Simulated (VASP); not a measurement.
# Shielding tensors and field gradients of ZnF2, part 5 of 5

What are the shielding tensors of ZnF2? The cell is of the rutile type, one of the forms listed for this formula, which need not be the common one. The start is a cell from a database of measured crystal structures.

VASP 6.6.1, plane waves and PAW; the level of theory is named at each step.

So far. Step 2 (Ground state): The cell has a gap of 3.47 eV on this mesh and a pressure of +6.6 GPa, which holds the misfit of the given cell and coordinates with this functional, and any error of cutoff, mesh and data sets.

**4. Another functional, PAW release LDA 64 (continued)**

Level of this step: chemical shifts by linear response (GIPAW), LDA; plane waves and PAW (Zn, F) (VASP).

From OUTCAR (step 4):

```text
 Found     50 irreducible k-points:

   NELECT =      52.0000    total number of electrons

  Total       -2.0744167     -2.0744167     -2.4056161     -0.0000000      0.0000000      0.0000000
  in kB      -47.9129569    -47.9129569    -55.5626946     -0.0000000      0.0000000      0.0000000
  external PRESSURE =     -50.4628695 kB  Pullay stress =       0.0000000 kB

 POSITION                                       TOTAL-FORCE (eV/Angst)
 -----------------------------------------------------------------------------------
      2.35240      2.35240      1.56690        -0.000000      0.000000      0.000000
      0.00000      0.00000      0.00000        -0.000000      0.000000      0.000000
      3.77513      0.92967      1.56690         0.073171     -0.073171      0.000000
      3.28207      3.28207      0.00000        -0.073171     -0.073171      0.000000
      0.92967      3.77513      1.56690        -0.073171      0.073171      0.000000
      1.42273      1.42273      0.00000         0.073171      0.073171      0.000000
 -----------------------------------------------------------------------------------
    total drift:                               -0.000000      0.000000      0.000000

 Electric field gradients after diagonalization (V/A^2)
 (convention: |V_zz| > |V_xx| > |V_yy|)
----------------------------------------------------------------------
 ion       V_xx      V_yy      V_zz     asymmetry (V_yy - V_xx)/ V_zz
----------------------------------------------------------------------
   1     -12.628   -11.076    23.703       0.065
   2     -12.628   -11.076    23.703       0.065
   3      66.211    26.523   -92.735       0.428
   4      66.211    26.523   -92.735       0.428
   5      66.211    26.523   -92.735       0.428
   6      66.211    26.523   -92.735       0.428
----------------------------------------------------------------------

  ORBITAL MAGNETIC SUSCEPTIBILITY, excluding core contribution
 -------------------------------------------------------------
  Approximate magnetic susceptibility, pGv (10^-6 cm^3/mole)
     1        -37.319009          0.000000          0.000000
     2          0.000000        -37.319009          0.000000
     3          0.000000          0.000000        -36.698838
 -------------------------------------------------------------
  Approximate magnetic susceptibility, vGv (10^-6 cm^3/mole)
     1        -38.465306          0.000000          0.000000
     2         -0.000000        -38.465306          0.000000
     3          0.000000          0.000000        -37.819146

  BDIR labels direction of applied magnetic field (i.e. B0)
  For BDIR==1, B0 along x-axis, etc.
  Induced field listed along cartesian directions for each BDIR
 ------------------------------------------------------------------------------------------
                 EXCLUDING G=0 CONTRIBUTION              INCLUDING G=0 CONTRIBUTION
 ------------------------------------------------------------------------------------------
  ion  BDIR            X           Y           Z                X           Y           Z
          (   iso_shield        span        skew ) (   iso_shield        span        skew )
 ------------------------------------------------------------------------------------------
    1     1    1749.6921    -18.9657      0.0000        1758.8518    -18.9657      0.0000
          2     -18.9657   1749.6921      0.0000         -18.9657   1758.8518      0.0000
          3       0.0000      0.0000   1816.3429           0.0000      0.0000   1825.3782
          (    1771.9090     85.6165      0.1139 ) (    1781.0273     85.4921      0.1126 )

    2     1    1749.6921     18.9657      0.0000        1758.8518     18.9657      0.0000
          2      18.9657   1749.6921      0.0000          18.9657   1758.8518      0.0000
          3       0.0000      0.0000   1816.3429           0.0000      0.0000   1825.3782
          (    1771.9090     85.6165      0.1139 ) (    1781.0273     85.4921      0.1126 )

    3     1     327.0134    -28.1556     -0.0000         336.1731    -28.1556     -0.0000
          2     -28.1556    327.0134     -0.0000         -28.1556    336.1731     -0.0000
          3       0.0000     -0.0000    332.1524           0.0000     -0.0000    341.1877
          (     328.7264     56.3112     -0.1825 ) (     337.8447     56.3112     -0.1781 )

    4     1     327.0134     28.1556      0.0000         336.1731     28.1556      0.0000
          2      28.1556    327.0134      0.0000          28.1556    336.1731      0.0000
          3      -0.0000      0.0000    332.1524          -0.0000      0.0000    341.1877
          (     328.7264     56.3112     -0.1825 ) (     337.8447     56.3112     -0.1781 )

    5     1     327.0134    -28.1556     -0.0000         336.1731    -28.1556     -0.0000
          2     -28.1556    327.0134     -0.0000         -28.1556    336.1731     -0.0000
          3       0.0000     -0.0000    332.1524           0.0000     -0.0000    341.1877
          (     328.7264     56.3112     -0.1825 ) (     337.8447     56.3112     -0.1781 )

    6     1     327.0134     28.1556      0.0000         336.1731     28.1556      0.0000
          2      28.1556    327.0134      0.0000          28.1556    336.1731      0.0000
          3      -0.0000      0.0000    332.1524          -0.0000      0.0000    341.1877
          (     328.7264     56.3112     -0.1825 ) (     337.8447     56.3112     -0.1781 )
 ------------------------------------------------------------------------------------------

[... 10 parts as in an earlier step ...]

[... 1 further part left out ...]
```

The atoms bear forces, and field gradients depend strongly on their positions.

Numbers from this step:

* free energy (TOTEN): -27.00 eV
* Fermi energy: -1.380 eV
* pressure: -5.046 GPa
* gap on the k-mesh: 3.293 eV
* least direct gap on the k-mesh: 3.293 eV

Valence and core; the G = 0 term is that of a spherical sample. NMR shielding, by row:

| atom | isotropic shielding (ppm) | span (ppm) | skew | isotropic shielding without the G = 0 term (ppm) |
| --- | --- | --- | --- | --- |
| Zn1 | 1781 | 85.49 | 0.1126 | 1772 |
| Zn2 | 1781 | 85.49 | 0.1126 | 1772 |
| F3 | 337.8 | 56.31 | -0.1781 | 328.7 |
| F4 | 337.8 | 56.31 | -0.1781 | 328.7 |
| F5 | 337.8 | 56.31 | -0.1781 | 328.7 |
| F6 | 337.8 | 56.31 | -0.1781 | 328.7 |

Ordered as |Vzz| ≥ |Vxx| ≥ |Vyy|, the program's way. Electric field gradients, by row:

| atom | Vxx (V/Å²) | Vyy (V/Å²) | Vzz (V/Å²) | asymmetry |
| --- | --- | --- | --- | --- |
| Zn1 | -12.63 | -11.08 | 23.7 | 0.065 |
| Zn2 | -12.63 | -11.08 | 23.7 | 0.065 |
| F3 | 66.21 | 26.52 | -92.73 | 0.428 |
| F4 | 66.21 | 26.52 | -92.73 | 0.428 |
| F5 | 66.21 | 26.52 | -92.73 | 0.428 |
| F6 | 66.21 | 26.52 | -92.73 | 0.428 |

Against the first shielding run the largest change is -48.9 ppm, on Zn1.

**5. Summary**

This step: chemical shifts by linear response (GIPAW), PBE, LDA; plane waves and PAW (VASP 6.6.1).

This step runs nothing: it gathers the runs above.

Isotropic shieldings. Cost is wall time times ranks on a shared host. Shieldings by setting:

| run | ENCUT (eV) | k mesh | Zn1, Wyckoff letter a (ppm) | F3, Wyckoff letter f (ppm) | cost (core minutes) |
| --- | --- | --- | --- | --- | --- |
| first shielding run | 560 | 6x6x8 | 1830 | 353.5 | 37.94 |
| another functional | 560 | 6x6x8 | 1781 | 337.8 | 40.97 |

**6. Outcome**

| Quantity | Value |
| --- | --- |
| Zn, isotropic shielding | 1830 ppm |
| F, isotropic shielding | 353.5 ppm |

At PBE, in the first shielding run, the isotropic shieldings are Zn 1830 ppm; F 353.5 ppm. In the first shielding run the widest tensor is that of Zn1, with a span (largest less smallest principal value) of 81.5 ppm. The largest field gradient of that run is Vzz = -89.9 V/Å² at F3. Against the first shielding run, the one with another functional moves the shieldings by at most 49 ppm. Shifts were not obtained, since a shift is the shielding of a reference compound, computed alike, less these values. The G = 0 term is the part set by the sample's shape, taken here for a sphere. No finer mesh was run, so convergence in it isn't shown. VASP's guide advises LASPH and NLSPLINE for shieldings, which this input doesn't set; the effect wasn't tested. The cell is of the rutile type, one of the forms listed for this formula, which need not be the common one. The given cell is kept, although it stands at +6.6 GPa at PBE and ENCUT = 560 eV, which holds the mismatch of the given cell with this functional, any error of the entry itself and any basis-set error.

Measured cost of this study's runs, whether or not they are used above (VASP, ZnF2, 6 atoms), all on 2 MPI ranks of Intel Xeon Platinum 8259CL at 2.50GHz (Skylake/Cascade Lake), shared host:

| run | level | k-mesh | cutoff | wall time |
| --- | --- | --- | --- | --- |
| SCF | PBE | 4×4×6 | 520 eV | 31 s |
| NMR shieldings and field gradients | PBE | 6×6×8 | 560 eV | 19 min |
| NMR shieldings and field gradients | LDA | 6×6×8 | 560 eV | 20 min |

[Lines on the potential files, build, host, timing and source positions are cut from VASP's logs without a mark.]

[Logs are printed without paths, hosts, clocks, repeated set-up lines and the standing remarks that a program may print on its own settings, such as how far it seeks lower states.]

[Hosts, paths, dates, database ids (printed as entryN), source tags and the programs' standing remarks are cut or masked in the printed files.]
